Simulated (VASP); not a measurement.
# BeAu (P2_13) in VASP: a series of runs

BeAu is run at these levels: r2SCAN; tasks: single point.

All numbers are computed with VASP 6.6.1; they aren't measurements. Logs are shortened: lines on timing, memory, paths and dates and some standing lists are left out, and cuts for length are marked.

## Step 1: The cell of the first run

It takes space group P2_13 (No. 198, cubic). The conventional cell has a = 4.686 Å, b = 4.686 Å, c = 4.686 Å, α = 90.00°, β = 90.00°, γ = 90.00°. Within 3.3 Å of Be (site symmetry 3) lie 7 Au at 2.50 to 2.51 Å and 6 Be at 2.89 Å. Au (site symmetry 3) has 7 Be at 2.50 to 2.51 Å and 6 Au at 2.89 Å within 3.3 Å.

## Step 2: Single point, r2SCAN

Input file POSCAR:

```
BeAu
1.0
    4.6857233826      0.0000000000      0.0000000000
    0.0000000000      4.6857233826      0.0000000000
    0.0000000000      0.0000000000      4.6857233826
Be Au
4 4
Direct
    0.8461850471      0.8461850471      0.8461850471
    0.6538149529      0.1538149529      0.3461850471
    0.3461850471      0.6538149529      0.1538149529
    0.1538149529      0.3461850471      0.6538149529
    0.1537976331      0.1537976331      0.1537976331
    0.3462023669      0.8462023669      0.6537976331
    0.6537976331      0.3462023669      0.8462023669
    0.8462023669      0.6537976331      0.3462023669
```

Input file INCAR.step1:

```
SYSTEM = BeAu
PREC = Accurate ; ENCUT = 520
ISMEAR = 0 ; SIGMA = 0.1
LREAL = .False. ; LASPH = .True.
NELM = 100 ; NBANDS = 36
GGA = PE ; ALGO = Normal
EDIFF = 1E-4 ; LWAVE = .True.
LCHARG = .False.
```

Input file INCAR.step2:

```
SYSTEM = BeAu
PREC = Accurate ; ENCUT = 520
EDIFF = 1E-6 ; ISMEAR = 0
SIGMA = 0.1 ; LREAL = .False.
LASPH = .True. ; NELM = 100
ALGO = Normal ; ISIF = 2
LWAVE = .False. ; LCHARG = .False.
METAGGA = R2SCAN ; LMIXTAU = .True.
NBANDS = 36 ; ISTART = 1
```

Input file KPOINTS:

```
Automatic mesh
0
Gamma
  8 8 8
  0 0 0
```

Potentials or basis: VASP PAW PBE potentials, release 64 (Be, Au).

The run is started by

```
cat potpaw_PBE.64/Be/POTCAR potpaw_PBE.64/Au/POTCAR > POTCAR
cp INCAR.step1 INCAR
mpirun -np 1 vasp_std > vasp.out
cp INCAR.step2 INCAR
mpirun -np 1 vasp_std > vasp.out
```

OUTCAR:

```text
SYSTEM = BeAu
   PREC = Accurate
   ENCUT = 520
   EDIFF = 1E-6
   ISMEAR = 0
   LREAL = .False.
   LASPH = .True.
   NELM = 100
   ISIF = 2
   METAGGA = R2SCAN
   ISTART = 1

 ion  position               nearest neighbor table
   1  0.846  0.846  0.846-   5 2.50   6 2.51   7 2.51   8 2.51   7 2.51   8 2.51   6 2.51
   2  0.654  0.154  0.346-   6 2.50   5 2.51   8 2.51   7 2.51   7 2.51   8 2.51   5 2.51
   3  0.346  0.654  0.154-   7 2.50   5 2.51   8 2.51   6 2.51   8 2.51   6 2.51   5 2.51
   4  0.154  0.346  0.654-   8 2.50   7 2.51   6 2.51   5 2.51   6 2.51   5 2.51   7 2.51
   5  0.154  0.154  0.154-   1 2.50   2 2.51   3 2.51   4 2.51   3 2.51   4 2.51   2 2.51   6 2.89
                             7 2.89   8 2.89   6 2.89   8 2.89   7 2.89
   6  0.346  0.846  0.654-   2 2.50   1 2.51   4 2.51   3 2.51   3 2.51   4 2.51   1 2.51   8 2.89
                             5 2.89   5 2.89   7 2.89   7 2.89   8 2.89
   7  0.654  0.346  0.846-   3 2.50   1 2.51   4 2.51   2 2.51   4 2.51   2 2.51   1 2.51   8 2.89
                             5 2.89   8 2.89   6 2.89   6 2.89   5 2.89
   8  0.846  0.654  0.346-   4 2.50   3 2.51   2 2.51   1 2.51   2 2.51   1 2.51   3 2.51   7 2.89
                             5 2.89   7 2.89   5 2.89   6 2.89   6 2.89

  LATTYP: Found a simple cubic cell.
 ALAT       =     4.6857233826

  Lattice vectors:

 A1 = (   4.6857233826,   0.0000000000,   0.0000000000)
 A2 = (   0.0000000000,   4.6857233826,   0.0000000000)
 A3 = (   0.0000000000,   0.0000000000,   4.6857233826)

Analysis of symmetry for initial positions (statically):
=====================================================================
 Subroutine PRICEL returns:
 Original cell was already a primitive cell.

 Routine SETGRP: Setting up the symmetry group for a
 simple cubic supercell.

 Subroutine GETGRP returns: Found 12 space group operations
 (whereof  3 operations were pure point group operations)
 out of a pool of 48 trial point group operations.

The static configuration has the point symmetry C_3 .
 The point group associated with its full space group is T   .

Analysis of symmetry for dynamics (positions and initial velocities):
=====================================================================
 Subroutine PRICEL returns:
 Original cell was already a primitive cell.

 Routine SETGRP: Setting up the symmetry group for a
 simple cubic supercell.

 Subroutine GETGRP returns: Found 12 space group operations
 (whereof  3 operations were pure point group operations)
 out of a pool of 48 trial point group operations.

The dynamic configuration has the point symmetry C_3 .
 The point group associated with its full space group is T   .

 Subroutine INISYM returns: Found 12 space group operations
 (whereof  3 operations are pure point group operations),
 and found     1 'primitive' translations

----------------------------------------------------------------------------------------

                                     Primitive cell

  volume of cell :     102.8798

  direct lattice vectors                    reciprocal lattice vectors
     4.685723383  0.000000000  0.000000000     0.213414220  0.000000000  0.000000000
     0.000000000  4.685723383  0.000000000     0.000000000  0.213414220  0.000000000
     0.000000000  0.000000000  4.685723383     0.000000000  0.000000000  0.213414220

  length of vectors
     4.685723383  4.685723383  4.685723383     0.213414220  0.213414220  0.213414220

  position of ions in fractional coordinates (direct lattice)
     0.846185047  0.846185047  0.846185047
     0.653814953  0.153814953  0.346185047
     0.346185047  0.653814953  0.153814953
     0.153814953  0.346185047  0.653814953
     0.153797633  0.153797633  0.153797633
     0.346202367  0.846202367  0.653797633
     0.653797633  0.346202367  0.846202367
     0.846202367  0.653797633  0.346202367

  ion indices of the primitive-cell ions
   primitive index   ion index
                 1           1
                 2           2
                 3           3
                 4           4
                 5           5
                 6           6
                 7           7
                 8           8

----------------------------------------------------------------------------------------

 KPOINTS: Automatic mesh

Automatic generation of k-mesh.
 Grid dimensions read from file:
 generate k-points for:    8    8    8

 Generating k-lattice:

  Cartesian coordinates                     Fractional coordinates (reciprocal lattice)
     0.026676777  0.000000000  0.000000000     0.125000000  0.000000000  0.000000000
     0.000000000  0.026676777  0.000000000     0.000000000  0.125000000  0.000000000
     0.000000000  0.000000000  0.026676777     0.000000000  0.000000000  0.125000000

  Length of vectors
     0.026676777  0.026676777  0.026676777

  Shift w.r.t. Gamma in fractional coordinates (k-lattice)
     0.000000000  0.000000000  0.000000000

 Subroutine IBZKPT returns following result:
 ===========================================

 Found     45 irreducible k-points:

 Following reciprocal coordinates:
            Coordinates               Weight
  0.000000  0.000000  0.000000      1.000000
  0.125000  0.000000  0.000000      6.000000
  0.250000  0.000000  0.000000      6.000000
  0.375000  0.000000  0.000000      6.000000
  0.500000  0.000000  0.000000      3.000000
  0.125000  0.125000  0.000000     12.000000
[... 16 lines left out ...]
  0.250000  0.125000  0.125000     24.000000
  0.375000  0.125000  0.125000     24.000000
 [... further k-points ...]
   k-points           NKPTS =     45   k-points in BZ     NKDIM =     45   number of bands    NBANDS=     36
   number of dos      NEDOS =    301   number of ions     NIONS =      8
   total plane-waves  NPLWV =  46656
   dimension x,y,z NGX =    36 NGY =   36 NGZ =   36
   dimension x,y,z NGXF=    72 NGYF=   72 NGZF=   72
   ions per type =               4   4
   NGX,Y,Z   is equivalent  to a cutoff of  12.77, 12.77, 12.77 a.u.
   NGXF,Y,Z  is equivalent  to a cutoff of  25.55, 25.55, 25.55 a.u.
 SYSTEM =  BeAu
   PREC   = accura    normal or accurate (medium, high low for compatibility)
   ISTART =      1    job   : 0-new  1-cont  2-samecut
   ICHARG =      0    charge: 1-file 2-atom 10-const
   ISPIN  =      1    spin polarized calculation?
   LNONCOLLINEAR =      F non collinear calculations
   LSORBIT =      F    spin-orbit coupling
   LASPH  =      T    aspherical Exc in radial PAW
   ENCUT  =  520.0 eV  38.22 Ry    6.18 a.u.   8.71  8.71  8.71*2*pi/ulx,y,z
   NELM   =    100;   NELMIN=  2; NELMDL=  0     # of ELM steps
   EDIFF  = 0.1E-05   stopping-criterion for ELM
   LREAL  =      F    real-space projection
   EDIFFG = 0.1E-04   stopping-criterion for IOM
   NSW    =      0    number of steps for IOM
   IBRION =     -1    ionic relax: 0-MD 1-quasi-New 2-CG
   NFREE  =      0    steps in history (QN), initial steepest desc. (CG)
   ISIF   =      2    stress and relaxation
   ISYM   =      2    0-nonsym 1-usesym 2-fastsym
   POTIM  = 0.5000    time-step for ionic-motion
   TEBEG  =    0.0;   TEEND  =   0.0 temperature during run
   PSTRESS=    0.0 pullay stress
   NELECT =      52.0000    total number of electrons
   NUPDOWN=      -1.0000    fix difference up-down
   EMIN   =  10.00;   EMAX   =-10.00  energy-range for DOS
   EFERMI =   0.00;   METHOD = LEGACY
   ISMEAR =     0;   SIGMA  =   0.10  broadening in eV -4-tet -1-fermi 0-gaus
   EFERMI_NEDOS =   21; number of points for ismear=-14 and -15
   IALGO  =     38    algorithm
   IMIX   =      4    mixing-type and parameters
     AMIX     =   0.40;   BMIX     =  1.00
     AMIX_MAG =   1.60;   BMIX_MAG =  1.00
  volume/ion in A,a.u.               =      12.86        86.78
  Fermi-wavevector in a.u.,A,eV,Ry     =   1.304065  2.464326 23.137877  1.700586
  Thomas-Fermi vector in A             =   2.435026
   LORBIT       =      0    0 simple, 1 ext, 2 COOP (PROOUT), +10 PAW based schemes
   METAGGA = R2SCAN    functional components
   LHFCALC =     F    Hartree Fock is set to
   AEXX    =    0.0000 exact exchange contribution
   IVDW    =     0    specifies the selected vdW correction
   LEPSILON=     F    determine dielectric tensor
   LRPA    =     F    only Hartree local field effects (RPA)
 non-spin polarized calculation
 Gauss-broadening in eV      SIGMA  =   0.10
  energy-cutoff  :      520.00
  volume of cell :      102.88
 maximum number of plane-waves:      2800
   NGX = 17   NGY = 17   NGZ = 17

 number of electron      51.9999998 magnetization

 Free energy of the ion-electron system (eV)
  ---------------------------------------------------
  ext. energy  EPLUGINS =         0.00000000
  ---------------------------------------------------
  free energy    TOTEN  =      -220.86469159 eV

  energy without entropy =     -220.85558939  energy(sigma->0) =     -220.86014049

 E-fermi :   8.8014     XC(G=0): -12.8949

 val. band max:        8.8009047154   @ k =   0.3750   0.3750   0.2500
 cond. band min:       8.9564486404   @ k =   0.2500   0.1250   0.1250
 fundamental gap:      0.1555439250
 Fermi energy:         8.8013806967

 k-point     1 :       0.0000    0.0000    0.0000
  band No.  band energies     occupation
      1      -2.5023      2.00000
      2       1.1123      2.00000
      3       1.1123      2.00000
      4       1.1123      2.00000
      5       1.9169      2.00000
      6       1.9169      2.00000
[... 28 lines left out ...]
     35      14.5441      0.00000
     36      15.4648      0.00000

 k-point     2 :       0.1250    0.0000    0.0000
  band No.  band energies     occupation
      1      -2.3794      2.00000
      2       1.0238      2.00000
      3       1.1160      2.00000
      4       1.1312      2.00000
      5       1.8427      2.00000
      6       1.8631      2.00000
[... 28 lines left out ...]
     35      15.0148      0.00000
     36      15.5290      0.00000
[... 817 lines left out ...]
     35      15.2604      0.00000
     36      15.8053      0.00000

 k-point    24 :       0.3750    0.1250    0.1250
  band No.  band energies     occupation
      1      -1.2268      2.00000
      2       0.2420      2.00000
      3       1.0567      2.00000
      4       1.1506      2.00000
      5       1.5824      2.00000
      6       1.7488      2.00000
[... 28 lines left out ...]
     35      15.3232      0.00000
     36      16.5734      0.00000

 [... further k-points ...]

------------------------ aborting loop because EDIFF is reached ----------------------------------------

  FORCE on cell =-STRESS in cart. coord.  units (eV):
  Direction    XX          YY          ZZ          XY          YZ          ZX
  --------------------------------------------------------------------------------------
  -------------------------------------------------------------------------------------
  Total        0.0813837      0.0813837      0.0813837     -0.0000000      0.0000000      0.0000000
  in kB        1.2674135      1.2674135      1.2674135     -0.0000000      0.0000000      0.0000000
  external PRESSURE =       1.2674135 kB  Pullay stress =       0.0000000 kB

 VOLUME and BASIS-vectors are now :
 -----------------------------------------------------------------------------
  energy-cutoff  :      520.00
  volume of cell :      102.88
      direct lattice vectors                 reciprocal lattice vectors
     4.685723383  0.000000000  0.000000000     0.213414220  0.000000000  0.000000000
     0.000000000  4.685723383  0.000000000     0.000000000  0.213414220  0.000000000
     0.000000000  0.000000000  4.685723383     0.000000000  0.000000000  0.213414220

 POSITION                                       TOTAL-FORCE (eV/Angst)
 -----------------------------------------------------------------------------------
      3.96499      3.96499      3.96499        -0.003445     -0.003445     -0.003445
      3.06360      0.72073      1.62213         0.003445      0.003445     -0.003445
      1.62213      3.06360      0.72073        -0.003445      0.003445      0.003445
      0.72073      1.62213      3.06360         0.003445     -0.003445      0.003445
      0.72065      0.72065      0.72065         0.003723      0.003723      0.003723
      1.62221      3.96507      3.06351        -0.003723     -0.003723      0.003723
      3.06351      1.62221      3.96507         0.003723     -0.003723     -0.003723
      3.96507      3.06351      1.62221        -0.003723      0.003723     -0.003723
 -----------------------------------------------------------------------------------
    total drift:                               -0.000000     -0.000000      0.000000

  FREE ENERGIE OF THE ION-ELECTRON SYSTEM (eV)
  ---------------------------------------------------
  free  energy   TOTEN  =      -220.8646915923 eV

  energy  without entropy=     -220.8555893851  energy(sigma->0) =     -220.86014049
```

Run time: 4.5 min. Hardware: 1 thread of AMD EPYC 9R45 (Zen 5), shared host; peak memory 0.27 GiB.

Results:

| Property | Result |
| --- | --- |
| Free energy | -220.8647 eV |
| Pressure | 0.1 GPa |
| Largest force | 0.006 eV/Å |
| Band gap on the k mesh | zero (bands 26 and 27 overlap by 2.17 eV) |

Forces on the atoms (eV/Å):
```
Be  -0.003 -0.003 -0.003
Be   0.003  0.003 -0.003
Be  -0.003  0.003  0.003
Be   0.003 -0.003  0.003
Au   0.004  0.004  0.004
Au  -0.004 -0.004  0.004
Au   0.004 -0.004 -0.004
Au  -0.004  0.004 -0.004
```

Caveat: the PAW data sets were made with another functional, which shifts forces and pressure a little; spin-orbit coupling is left out, which moves the levels of the heavy elements.

## Step 3: Single point, r2SCAN (13.25 Å³/atom)

This run uses another cell than the first one, of 13.25 Å³/atom.

POSCAR: that of step 2 with these lines changed.

```diff
@@ -2,5 +2,5 @@
 1.0
-    4.6857233826      0.0000000000      0.0000000000
-    0.0000000000      4.6857233826      0.0000000000
-    0.0000000000      0.0000000000      4.6857233826
+    4.7321197008      0.0000000000      0.0000000000
+    0.0000000000      4.7321197008      0.0000000000
+    0.0000000000      0.0000000000      4.7321197008
 Be Au
```

Input file INCAR.step1:

```
PREC = Accurate
ENCUT = 520
ISMEAR = 0
SIGMA = 0.1
LREAL = False
LASPH = True
NELM = 60
NBANDS = 36
GGA = PE
ALGO = Normal
EDIFF = 1E-4
LWAVE = True
LCHARG = False
```

Input file INCAR.step2:

```
PREC = Accurate
ENCUT = 520
EDIFF = 1E-7
ISMEAR = 0
SIGMA = 0.1
LREAL = False
LASPH = True
NELM = 60
ALGO = Normal
ISIF = 2
LWAVE = False
LCHARG = False
METAGGA = R2SCAN
LMIXTAU = True
NBANDS = 36
ISTART = 1
```

Input file KPOINTS:

```
regular mesh
0
Gamma
  8 8 8
```

Potentials or basis: VASP PAW PBE potentials, release 64 (Be, Au).

The run is started by

```
cat potpaw_PBE.64/Be/POTCAR potpaw_PBE.64/Au/POTCAR > POTCAR
cp INCAR.step1 INCAR
mpirun -np 1 vasp_std > vasp.out
cp INCAR.step2 INCAR
mpirun -np 1 vasp_std > vasp.out
```

Wall time 5.1 min (1 thread of AMD EPYC 9R45 (Zen 5), shared host); peak memory 0.27 GiB.

The run converged. Its results:

| Quantity | Value |
| --- | --- |
| Free energy | -220.8239 eV |
| Pressure | -4.3 GPa |
| Largest force | 0.007 eV/Å |
| Band gap on the k mesh | zero (bands 26 and 27 overlap by 2.19 eV) |

Forces on the atoms (eV/Å):
```
Be  -0.004 -0.004 -0.004
Be   0.004  0.004 -0.004
Be  -0.004  0.004  0.004
Be   0.004 -0.004  0.004
Au  -0.003 -0.003 -0.003
Au   0.003  0.003 -0.003
Au  -0.003  0.003  0.003
Au   0.003 -0.003  0.003
```

Levels at points of the mesh, in eV from the Fermi level:
```tsv
k point	band 22	band 23	band 24	band 25	band 26	band 27	band 28	band 29	band 30	band 31
(0.00, 0.00, 0.00)	-2.36	-2.36	-2.36	-0.48	-0.48	-0.48	4.54	4.54	4.88	4.88
(0.50, 0.00, 0.00)	-3.61	-1.85	-1.85	-0.44	-0.44	1.01	1.01	2.92	2.92	5.59
(0.50, 0.50, 0.00)	-3.89	-3.65	-3.65	0.39	0.39	1.22	1.22	3.55	3.55	4.02
(0.50, 0.50, 0.50)	-3.58	-3.58	-3.58	-1.80	-1.80	-1.80	-1.80	7.34	7.34	7.34
```

Caveat: the cell stands under tension; the PAW data sets were made with another functional, which shifts forces and pressure a little; spin-orbit coupling is left out, which moves the levels of the heavy elements.

## Step 4: Single point, r2SCAN (13.63 Å³/atom)

This run uses another cell than the first one, of 13.63 Å³/atom.

POSCAR: that of step 3 with these lines changed.

```diff
@@ -2,5 +2,5 @@
 1.0
-    4.7321197008      0.0000000000      0.0000000000
-    0.0000000000      4.7321197008      0.0000000000
-    0.0000000000      0.0000000000      4.7321197008
+    4.7776236432      0.0000000000      0.0000000000
+    0.0000000000      4.7776236432      0.0000000000
+    0.0000000000      0.0000000000      4.7776236432
 Be Au
```

Input file INCAR.step1:

```
SYSTEM = BeAu
  ALGO = Normal
  EDIFF = 1E-4
  ENCUT = 520
  GGA = PE
  ISMEAR = 0
  LASPH = .True.
  LCHARG = .False.
  LREAL = .False.
  LWAVE = .True.
  NBANDS = 36
  NELM = 80
  PREC = Accurate
  SIGMA = 0.1
```

Input file INCAR.step2:

```
SYSTEM = BeAu
  ALGO = Normal
  EDIFF = 1E-6
  ENCUT = 520
  ISIF = 2
  ISMEAR = 0
  ISTART = 1
  LASPH = .True.
  LCHARG = .True.
  LELF = .True.
  LMIXTAU = .True.
  LREAL = .False.
  LVHAR = .True.
  LWAVE = .False.
  METAGGA = R2SCAN
  NBANDS = 36
  NELM = 80
  PREC = Accurate
  SIGMA = 0.1
```

Input file KPOINTS:

```
k-points
0
Gamma
  8 8 8
  0 0 0
```

The run is started by

```
cat potpaw_PBE.64/Be/POTCAR potpaw_PBE.64/Au/POTCAR > POTCAR
cp INCAR.step1 INCAR
mpirun -np 1 vasp_std > vasp.out
cp INCAR.step2 INCAR
mpirun -np 1 vasp_std > vasp.out
```

Wall time 4.5 min (1 thread of AMD EPYC 9R45 (Zen 5), shared host); peak memory 0.27 GiB.

The run converged. Its results:

```
Free energy            : -220.7042 eV
Pressure               : -8.1 GPa
Largest force          : 0.014 eV/Å
Band gap on the k mesh : zero (bands 26 and 27 overlap by 2.21 eV)
```

Forces in eV/Å, atoms in the order of the input:
```
Be  -0.004 -0.004 -0.004
Be   0.004  0.004 -0.004
Be  -0.004  0.004  0.004
Be   0.004 -0.004  0.004
Au  -0.008 -0.008 -0.008
Au   0.008  0.008 -0.008
Au  -0.008  0.008  0.008
Au   0.008 -0.008  0.008
```

Levels at points of the mesh, in eV from the Fermi level:
```csv
k point,band 23,band 24,band 25,band 26,band 27,band 28,band 29,band 30
"(0.00, 0.00, 0.00)",-2.32,-2.32,-0.50,-0.50,-0.50,4.45,4.45,4.77
"(0.50, 0.00, 0.00)",-1.78,-1.78,-0.43,-0.43,0.94,0.94,2.80,2.80
"(0.50, 0.50, 0.00)",-3.60,-3.60,0.40,0.40,1.19,1.19,3.41,3.41
"(0.50, 0.50, 0.50)",-3.53,-3.53,-1.81,-1.81,-1.81,-1.81,7.21,7.21
```

Caveat: the cell stands under tension; the PAW data sets were made with another functional, which shifts forces and pressure a little; spin-orbit coupling is left out, which moves the levels of the heavy elements.

## Step 5: The runs side by side

| cell | gap on the mesh (eV) | pressure (GPa) | largest force (eV/Å) |
| --- | --- | --- | --- |
| a = 4.686 Å, 8 atoms | none | 0.1 | 0.01 |
| a = 4.732 Å, 8 atoms | none | -4.3 | 0.01 |
| a = 4.778 Å, 8 atoms | none | -8.1 | 0.01 |

Alike in all rows: task single point; level r2SCAN; potentials or basis VASP PAW PBE potentials, release 64 (Be, Au); no spin polarisation; k mesh 8 × 8 × 8; cutoff (eV) 520; smearing gaussian 0.1 eV.

Caveats: the PAW data sets were made with another functional, which shifts forces and pressure a little; spin-orbit coupling is left out, which moves the levels of the heavy elements; the cell stands under tension (at least some runs).

Total energies depend on the potentials used, so only differences within one code and one set of settings carry meaning.
